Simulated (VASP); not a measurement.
# YTe (I4/mmm) in VASP: a series of runs

Runs on YTe. Level: PBEsol. Tasks: single point.

Program: VASP 6.6.1. These are calculated values, not measurements. Logs are shortened: lines on timing, memory, paths and dates and some standing lists are left out, and cuts for length are marked.

## 1. The cell of the first run

It takes space group I4/mmm (No. 139, tetragonal). The conventional cell has a = 4.482 Å, b = 4.482 Å, c = 5.607 Å, α = 90.00°, β = 90.00°, γ = 90.00°. Y (site symmetry 4/mmm) has 6 Te at 2.80 to 3.17 Å within 3.7 Å. Te (site symmetry 4/mmm) has 6 Y at 2.80 to 3.17 Å within 3.7 Å.

## 2. Single point, PBEsol (strain +0.040 along x and y, -0.080 along z)

Input file INCAR:

```
SYSTEM = YTe
PREC     = Accurate       ! precision mode
ENCUT    = 520            ! plane-wave cutoff, eV
EDIFF    = 1E-7           ! SCF threshold, eV
ISMEAR   = 0              ! smearing method
SIGMA    = 0.15           ! smearing width, eV
LREAL    = .False.        ! projectors in reciprocal space
LASPH    = .True.         ! aspherical terms in the spheres
NELM     = 80             ! most SCF steps
ALGO     = Normal         ! electronic algorithm
ISIF     = 2              ! what is computed and relaxed
LWAVE    = .False.        ! write WAVECAR
LCHARG   = .False.        ! write CHGCAR
GGA      = PS             ! functional
NBANDS   = 16             ! bands
```

Input file KPOINTS:

```
regular mesh
0
Gamma
  14 14 14
  0 0 0
```

Input file POSCAR:

```
YTe
1.0
    0.0000000000      3.1694000000      2.8037000000
    3.1694000000      0.0000000000      2.8037000000
    3.1694000000      3.1694000000      0.0000000000
Y Te
1 1
Direct
    0.0000000000      0.0000000000      0.0000000000
    0.5000000000      0.5000000000      0.5000000000
```

Potentials or basis: VASP PAW PBE potentials, release 64 (Y_sv, Te).

On the command line:

```bash
$ cat potpaw_PBE.64/Y_sv/POTCAR potpaw_PBE.64/Te/POTCAR > POTCAR
$ mpirun -np 1 vasp_std > vasp.out
```

OUTCAR:

```text
SYSTEM = YTe
   PREC = Accurate
   ENCUT = 520
   EDIFF = 1E-7
   ISMEAR = 0
   LREAL = .False.
   LASPH = .True.
   NELM = 80
   ISIF = 2
   GGA = PS

 ion  position               nearest neighbor table
   1  0.000  0.000  0.000-   2 2.80   2 2.80   2 3.17   2 3.17   2 3.17   2 3.17
   2  0.500  0.500  0.500-   1 2.80   1 2.80   1 3.17   1 3.17   1 3.17   1 3.17

  LATTYP: Found a body centered tetragonal cell.
 ALAT       =     4.4822084646
 C/A-ratio  =     1.2510350744

  Lattice vectors:

 A1 = (   0.0000000000,  -3.1694000000,  -2.8037000000)
 A2 = (   0.0000000000,   3.1694000000,  -2.8037000000)
 A3 = (   3.1694000000,   0.0000000000,   2.8037000000)

Analysis of symmetry for initial positions (statically):
=====================================================================
 Subroutine PRICEL returns:
 Original cell was already a primitive cell.

 Routine SETGRP: Setting up the symmetry group for a
 body centered tetragonal supercell.

 Subroutine GETGRP returns: Found 16 space group operations
 (whereof 16 operations were pure point group operations)
 out of a pool of 16 trial point group operations.

The static configuration has the point symmetry D_4h.

Analysis of symmetry for dynamics (positions and initial velocities):
=====================================================================
 Subroutine PRICEL returns:
 Original cell was already a primitive cell.

 Routine SETGRP: Setting up the symmetry group for a
 body centered tetragonal supercell.

 Subroutine GETGRP returns: Found 16 space group operations
 (whereof 16 operations were pure point group operations)
 out of a pool of 16 trial point group operations.

The dynamic configuration has the point symmetry D_4h.

 Subroutine INISYM returns: Found 16 space group operations
 (whereof 16 operations are pure point group operations),
 and found     1 'primitive' translations

----------------------------------------------------------------------------------------

                                     Primitive cell

  volume of cell :      56.3269

  direct lattice vectors                    reciprocal lattice vectors
     0.000000000  3.169400000  2.803700000    -0.157758566  0.157758566  0.178335771
     3.169400000  0.000000000  2.803700000     0.157758566 -0.157758566  0.178335771
     3.169400000  3.169400000  0.000000000     0.157758566  0.157758566 -0.178335771

  length of vectors
     4.231528099  4.231528099  4.482208465     0.285620688  0.285620688  0.285620688

[... 79 lines left out ...]
   NELM   =     80;   NELMIN=  2; NELMDL= -5     # of ELM steps
   EDIFF  = 0.1E-06   stopping-criterion for ELM
   LREAL  =      F    real-space projection
   EDIFFG = 0.1E-05   stopping-criterion for IOM
   NSW    =      0    number of steps for IOM
   IBRION =     -1    ionic relax: 0-MD 1-quasi-New 2-CG
   NFREE  =      0    steps in history (QN), initial steepest desc. (CG)
   ISIF   =      2    stress and relaxation
   ISYM   =      2    0-nonsym 1-usesym 2-fastsym
   POTIM  = 0.5000    time-step for ionic-motion
   TEBEG  =    0.0;   TEEND  =   0.0 temperature during run
   PSTRESS=    0.0 pullay stress
   NELECT =      17.0000    total number of electrons
   NUPDOWN=      -1.0000    fix difference up-down
   EMIN   =  10.00;   EMAX   =-10.00  energy-range for DOS
   EFERMI =   0.00;   METHOD = LEGACY
   ISMEAR =     0;   SIGMA  =   0.15  broadening in eV -4-tet -1-fermi 0-gaus
   EFERMI_NEDOS =   21; number of points for ismear=-14 and -15
   IALGO  =     38    algorithm
   IMIX   =      4    mixing-type and parameters
     AMIX     =   0.40;   BMIX     =  1.00
     AMIX_MAG =   1.60;   BMIX_MAG =  1.00
  volume/ion in A,a.u.               =      28.16       190.06
  Fermi-wavevector in a.u.,A,eV,Ry     =   1.098127  2.075159 16.407035  1.205883
  Thomas-Fermi vector in A             =   2.234499
   LORBIT       =      0    0 simple, 1 ext, 2 COOP (PROOUT), +10 PAW based schemes
   GGA     = PS    functional components
   LHFCALC =     F    Hartree Fock is set to
   AEXX    =    0.0000 exact exchange contribution
   IVDW    =     0    specifies the selected vdW correction
   LEPSILON=     F    determine dielectric tensor
   LRPA    =     F    only Hartree local field effects (RPA)
 non-spin polarized calculation
 Gauss-broadening in eV      SIGMA  =   0.15
  energy-cutoff  :      520.00
  volume of cell :       56.33
 maximum number of plane-waves:      1546
   NGX = 15   NGY = 15   NGZ = 17

 number of electron      17.0000001 magnetization

 Free energy of the ion-electron system (eV)
  ---------------------------------------------------
  ext. energy  EPLUGINS =         0.00000000
  ---------------------------------------------------
  free energy    TOTEN  =       -12.76301803 eV

  energy without entropy =      -12.74880506  energy(sigma->0) =      -12.75591154

 E-fermi :   6.9174     XC(G=0): -10.0380

 val. band max:        6.9160963072   @ k =  -0.4286   0.0000   0.2857
 cond. band min:       6.9183794134   @ k =   0.2143   0.0714   0.0000
 fundamental gap:      0.0022831062
 Fermi energy:         6.9174123801

 k-point     1 :       0.0000    0.0000    0.0000
  band No.  band energies     occupation
      1     -36.6913      2.00000
      2     -16.7798      2.00000
      3     -16.7123      2.00000
      4     -16.7123      2.00000
      5      -6.4040      2.00000
      6       4.6675      2.00000
[... 433 lines left out ...]
      3     -16.7352      2.00000
      4     -16.7336      2.00000
      5      -5.6383      2.00000
      6       1.7978      2.00000
[... 8 lines left out ...]
     15      13.5576      0.00000
     16      13.9924      0.00000

 [... further k-points ...]

------------------------ aborting loop because EDIFF is reached ----------------------------------------

  FORCE on cell =-STRESS in cart. coord.  units (eV):
  Direction    XX          YY          ZZ          XY          YZ          ZX
  --------------------------------------------------------------------------------------
  -------------------------------------------------------------------------------------
  Total       -1.8825326     -1.8825326      7.0227055      0.0000000      0.0000000      0.0000000
  in kB      -53.5472843    -53.5472843    199.7557990      0.0000000      0.0000000      0.0000000
  external PRESSURE =      30.8870768 kB  Pullay stress =       0.0000000 kB

 VOLUME and BASIS-vectors are now :
 -----------------------------------------------------------------------------
  energy-cutoff  :      520.00
  volume of cell :       56.33
      direct lattice vectors                 reciprocal lattice vectors
     0.000000000  3.169400000  2.803700000    -0.157758566  0.157758566  0.178335771
     3.169400000  0.000000000  2.803700000     0.157758566 -0.157758566  0.178335771
     3.169400000  3.169400000  0.000000000     0.157758566  0.157758566 -0.178335771

 POSITION                                       TOTAL-FORCE (eV/Angst)
 -----------------------------------------------------------------------------------
      0.00000      0.00000      0.00000        -0.000000      0.000000      0.000000
      3.16940      3.16940      2.80370         0.000000     -0.000000     -0.000000
 -----------------------------------------------------------------------------------
    total drift:                                0.000000     -0.000000     -0.000000

  FREE ENERGIE OF THE ION-ELECTRON SYSTEM (eV)
  ---------------------------------------------------
  free  energy   TOTEN  =       -12.7630180255 eV

  energy  without entropy=      -12.7488050607  energy(sigma->0) =      -12.75591154
```

It took 94 s on 1 thread of Intel Xeon 6975P-C (Granite Rapids), shared host; peak memory 0.4 GiB.

Results:

| Property | Result |
| --- | --- |
| Free energy | -12.7630 eV |
| Pressure | 3.1 GPa |
| Band gap on the k mesh | zero (an odd number of electrons rules out a gap without spin polarisation) |

Levels at points of the mesh, in eV from the Fermi level:
```tsv
k point	band 6	band 7	band 8	band 9	band 10	band 11	band 12	band 13
(0.00, 0.00, 0.00)	-2.25	-2.25	-1.94	-0.56	-0.56	-0.14	0.08	0.37
(0.50, 0.00, 0.00)	-6.40	-4.25	-4.24	1.48	1.62	2.02	2.08	3.96
(0.50, 0.50, 0.00)	-4.65	-3.70	-3.70	-1.96	1.47	1.55	2.40	2.40
(0.50, 0.00, 0.50)	-5.31	-3.07	-3.06	-1.93	0.81	1.96	2.34	2.68
```

Caveat: the cell differs from its parent crystal (strain +0.040 along x and y, -0.080 along z); the stress differs along the axes, from -5 to 20 GPa; the PAW data sets were made with another functional, which shifts forces and pressure a little; spin-orbit coupling is left out, which moves the levels of the heavy elements.

## 3. Single point, PBEsol (strain +0.080 along x and y, -0.040 along z)

INCAR, as its differences from that of step 2:

```diff
@@ -3,3 +3,3 @@
 ENCUT    = 520            ! plane-wave cutoff, eV
-EDIFF    = 1E-7           ! SCF threshold, eV
+EDIFF    = 1E-6           ! SCF threshold, eV
 ISMEAR   = 0              ! smearing method
```

KPOINTS is that of step 2.

Input file POSCAR:

```
YTe
1.0
    0.0000000000      3.2913000000      2.9256000000
    3.2913000000      0.0000000000      2.9256000000
    3.2913000000      3.2913000000      0.0000000000
Y Te
1 1
Direct
    0.0000000000      0.0000000000      0.0000000000
    0.5000000000      0.5000000000      0.5000000000
```

Potentials or basis: VASP PAW PBE potentials, release 64 (Y_sv, Te).

On the command line:

```bash
$ cat potpaw_PBE.64/Y_sv/POTCAR potpaw_PBE.64/Te/POTCAR > POTCAR
$ mpirun -np 1 vasp_std > vasp.out
```

OUTCAR:

```text
SYSTEM = YTe
   PREC = Accurate
   ENCUT = 520
   EDIFF = 1E-6
   ISMEAR = 0
   LREAL = .False.
   LASPH = .True.
   NELM = 80
   ISIF = 2
   GGA = PS

 ion  position               nearest neighbor table
   1  0.000  0.000  0.000-   2 2.93   2 2.93   2 3.29   2 3.29   2 3.29   2 3.29
   2  0.500  0.500  0.500-   1 2.93   1 2.93   1 3.29   1 3.29   1 3.29   1 3.29

  LATTYP: Found a body centered tetragonal cell.
 ALAT       =     4.6546010978
 C/A-ratio  =     1.2570787221

  Lattice vectors:

 A1 = (   0.0000000000,  -3.2913000000,  -2.9256000000)
[... 644 lines left out ...]

  FORCE on cell =-STRESS in cart. coord.  units (eV):
  Direction    XX          YY          ZZ          XY          YZ          ZX
  --------------------------------------------------------------------------------------
  -------------------------------------------------------------------------------------
  Total       -3.4362490     -3.4362490      1.9922898      0.0000000      0.0000000      0.0000000
  in kB      -86.8590992    -86.8590992     50.3597095      0.0000000      0.0000000      0.0000000
  external PRESSURE =     -41.1194963 kB  Pullay stress =       0.0000000 kB

 VOLUME and BASIS-vectors are now :
 -----------------------------------------------------------------------------
  energy-cutoff  :      520.00
  volume of cell :       63.38
      direct lattice vectors                 reciprocal lattice vectors
     0.000000000  3.291300000  2.925600000    -0.151915656  0.151915656  0.170905113
     3.291300000  0.000000000  2.925600000     0.151915656 -0.151915656  0.170905113
     3.291300000  3.291300000  0.000000000     0.151915656  0.151915656 -0.170905113

 POSITION                                       TOTAL-FORCE (eV/Angst)
 -----------------------------------------------------------------------------------
      0.00000      0.00000      0.00000        -0.000000      0.000000     -0.000000
      3.29130      3.29130      2.92560         0.000000     -0.000000      0.000000
 -----------------------------------------------------------------------------------
    total drift:                                0.000000      0.000000      0.000000

  FREE ENERGIE OF THE ION-ELECTRON SYSTEM (eV)
  ---------------------------------------------------
  free  energy   TOTEN  =       -12.7462371084 eV

  energy  without entropy=      -12.7296378144  energy(sigma->0) =      -12.73793746
```

OSZICAR:

```text
N       E                     dE             d eps       ncg     rms          rms(c)
DAV:   1     0.539049183791E+02    0.53905E+02   -0.74153E+03  7808   0.927E+02
DAV:   2    -0.101314454508E+02   -0.64036E+02   -0.60790E+02 10592   0.186E+02
DAV:   3    -0.132530778847E+02   -0.31216E+01   -0.30966E+01 11104   0.312E+01
DAV:   4    -0.133565635277E+02   -0.10349E+00   -0.10345E+00 10456   0.569E+00
DAV:   5    -0.133579893389E+02   -0.14258E-02   -0.14258E-02 10912   0.609E-01    0.204E+01
DAV:   6    -0.128272719914E+02    0.53072E+00   -0.68714E-01  8400   0.445E+00    0.148E+01
DAV:   7    -0.127640710489E+02    0.63201E-01   -0.50646E-01 10384   0.381E+00    0.355E+00
DAV:   8    -0.127473679469E+02    0.16703E-01   -0.11897E-01  8576   0.196E+00    0.320E-01
DAV:   9    -0.127463326516E+02    0.10353E-02   -0.60009E-03  8944   0.493E-01    0.210E-01
DAV:  10    -0.127462365621E+02    0.96089E-04   -0.56227E-04 10176   0.131E-01    0.195E-01
DAV:  11    -0.127462415677E+02   -0.50056E-05   -0.73209E-05  8408   0.674E-02    0.434E-02
DAV:  12    -0.127462373953E+02    0.41725E-05   -0.20285E-05  9400   0.281E-02    0.338E-02
DAV:  13    -0.127462371084E+02    0.28682E-06   -0.17508E-06  8704   0.869E-03
   1 F= -.12746237E+02 E0= -.12737937E+02  d E =-.165993E-01
```

Wall time 1.7 min (1 thread of Intel Xeon 6975P-C (Granite Rapids), shared host); peak memory 0.43 GiB.

Results:

```yaml
Free_energy: -12.7462 eV
Pressure: -4.1 GPa
Band_gap_on_the_k_mesh: zero (an odd number of electrons rules out a gap without spin polarisation)
```

Stress tensor (GPa, compression positive):
```
-8.69  0.00  0.00
 0.00 -8.69  0.00
 0.00  0.00  5.04
```

Caveat: the cell differs from its parent crystal (strain +0.080 along x and y, -0.040 along z); the stress differs along the axes, from -9 to 5 GPa; the PAW data sets were made with another functional, which shifts forces and pressure a little; spin-orbit coupling is left out, which moves the levels of the heavy elements.

## 4. Single point, PBEsol (strain +0.080 along x and y, +0.000 along z)

Input file INCAR:

```
SYSTEM = YTe
PREC = Accurate ; ENCUT = 520
EDIFF = 1E-6 ; ISMEAR = 0
SIGMA = 0.15 ; LREAL = .False.
LASPH = .True. ; NELM = 80
ALGO = Normal ; ISIF = 2
LWAVE = .False. ; LCHARG = .False.
GGA = PS ; NBANDS = 16
```

KPOINTS is that of step 3.

Input file POSCAR:

```
YTe
1.0
    0.0000000000      3.2913000000      3.0475000000
    3.2913000000      0.0000000000      3.0475000000
    3.2913000000      3.2913000000      0.0000000000
Y Te
1 1
Direct
    0.0000000000      0.0000000000      0.0000000000
    0.5000000000      0.5000000000      0.5000000000
```

On the command line:

```bash
$ cat potpaw_PBE.64/Y_sv/POTCAR potpaw_PBE.64/Te/POTCAR > POTCAR
$ mpirun -np 1 vasp_std > vasp.out
```

It took 1.7 min on 1 thread of Intel Xeon 6975P-C (Granite Rapids), shared host; peak memory 0.44 GiB.

It converged, with:

- Free energy: -12.7608 eV
- Pressure: -6.9 GPa
- Band gap on the k mesh: zero (an odd number of electrons rules out a gap without spin polarisation)

Stress tensor (GPa, compression positive):
```
-9.05  0.00  0.00
 0.00 -9.05  0.00
 0.00  0.00 -2.65
```

Levels at points of the mesh, in eV from the Fermi level:
```tsv
k point	band 5	band 6	band 7	band 8	band 9	band 10	band 11	band 12	band 13	band 14
(0.00, 0.00, 0.00)	-12.77	-2.33	-2.33	-2.31	-0.34	-0.34	-0.14	0.14	0.15	0.99
(0.50, 0.00, 0.00)	-11.98	-5.83	-3.89	-3.86	1.27	1.37	1.57	1.57	3.68	3.92
(0.50, 0.50, 0.00)	-12.09	-4.68	-3.49	-3.49	-1.55	0.78	1.14	2.01	2.01	2.53
(0.50, 0.00, 0.50)	-12.18	-4.92	-3.28	-3.12	-1.56	0.67	1.18	1.94	2.16	2.39
```

Caveat: the cell differs from its parent crystal (strain +0.080 along x and y, +0.000 along z); the stress differs along the axes, from -9 to -3 GPa; the PAW data sets were made with another functional, which shifts forces and pressure a little; spin-orbit coupling is left out, which moves the levels of the heavy elements.

## 5. Summary

| cell | gap on the mesh (eV) | pressure (GPa) |
| --- | --- | --- |
| a = 4.232, b = 4.232, c = 4.482 Å, angles 58.0, 58.0, 64.0°, 2 atoms | none | 3.1 |
| a = 4.404, b = 4.404, c = 4.655 Å, angles 58.1, 58.1, 63.8°, 2 atoms | none | -4.1 |
| a = 4.486, b = 4.486, c = 4.655 Å, angles 58.7, 58.7, 62.5°, 2 atoms | none | -6.9 |

Alike in all rows: task single point; level PBEsol; potentials or basis VASP PAW PBE potentials, release 64 (Y_sv, Te); no spin polarisation; k mesh 14 × 14 × 14; cutoff (eV) 520; smearing gaussian 0.15 eV.

Caveats: the PAW data sets were made with another functional, which shifts forces and pressure a little; spin-orbit coupling is left out, which moves the levels of the heavy elements; the stress differs along the axes, from -5 to 20 GPa (at least some runs); the stress differs along the axes, from -9 to 5 GPa (at least some runs); the stress differs along the axes, from -9 to -3 GPa (at least some runs).

Absolute energies hang on the potentials; compare differences alone.

The gap in the log of VASP goes by the Fermi energy; the results here count the filled bands.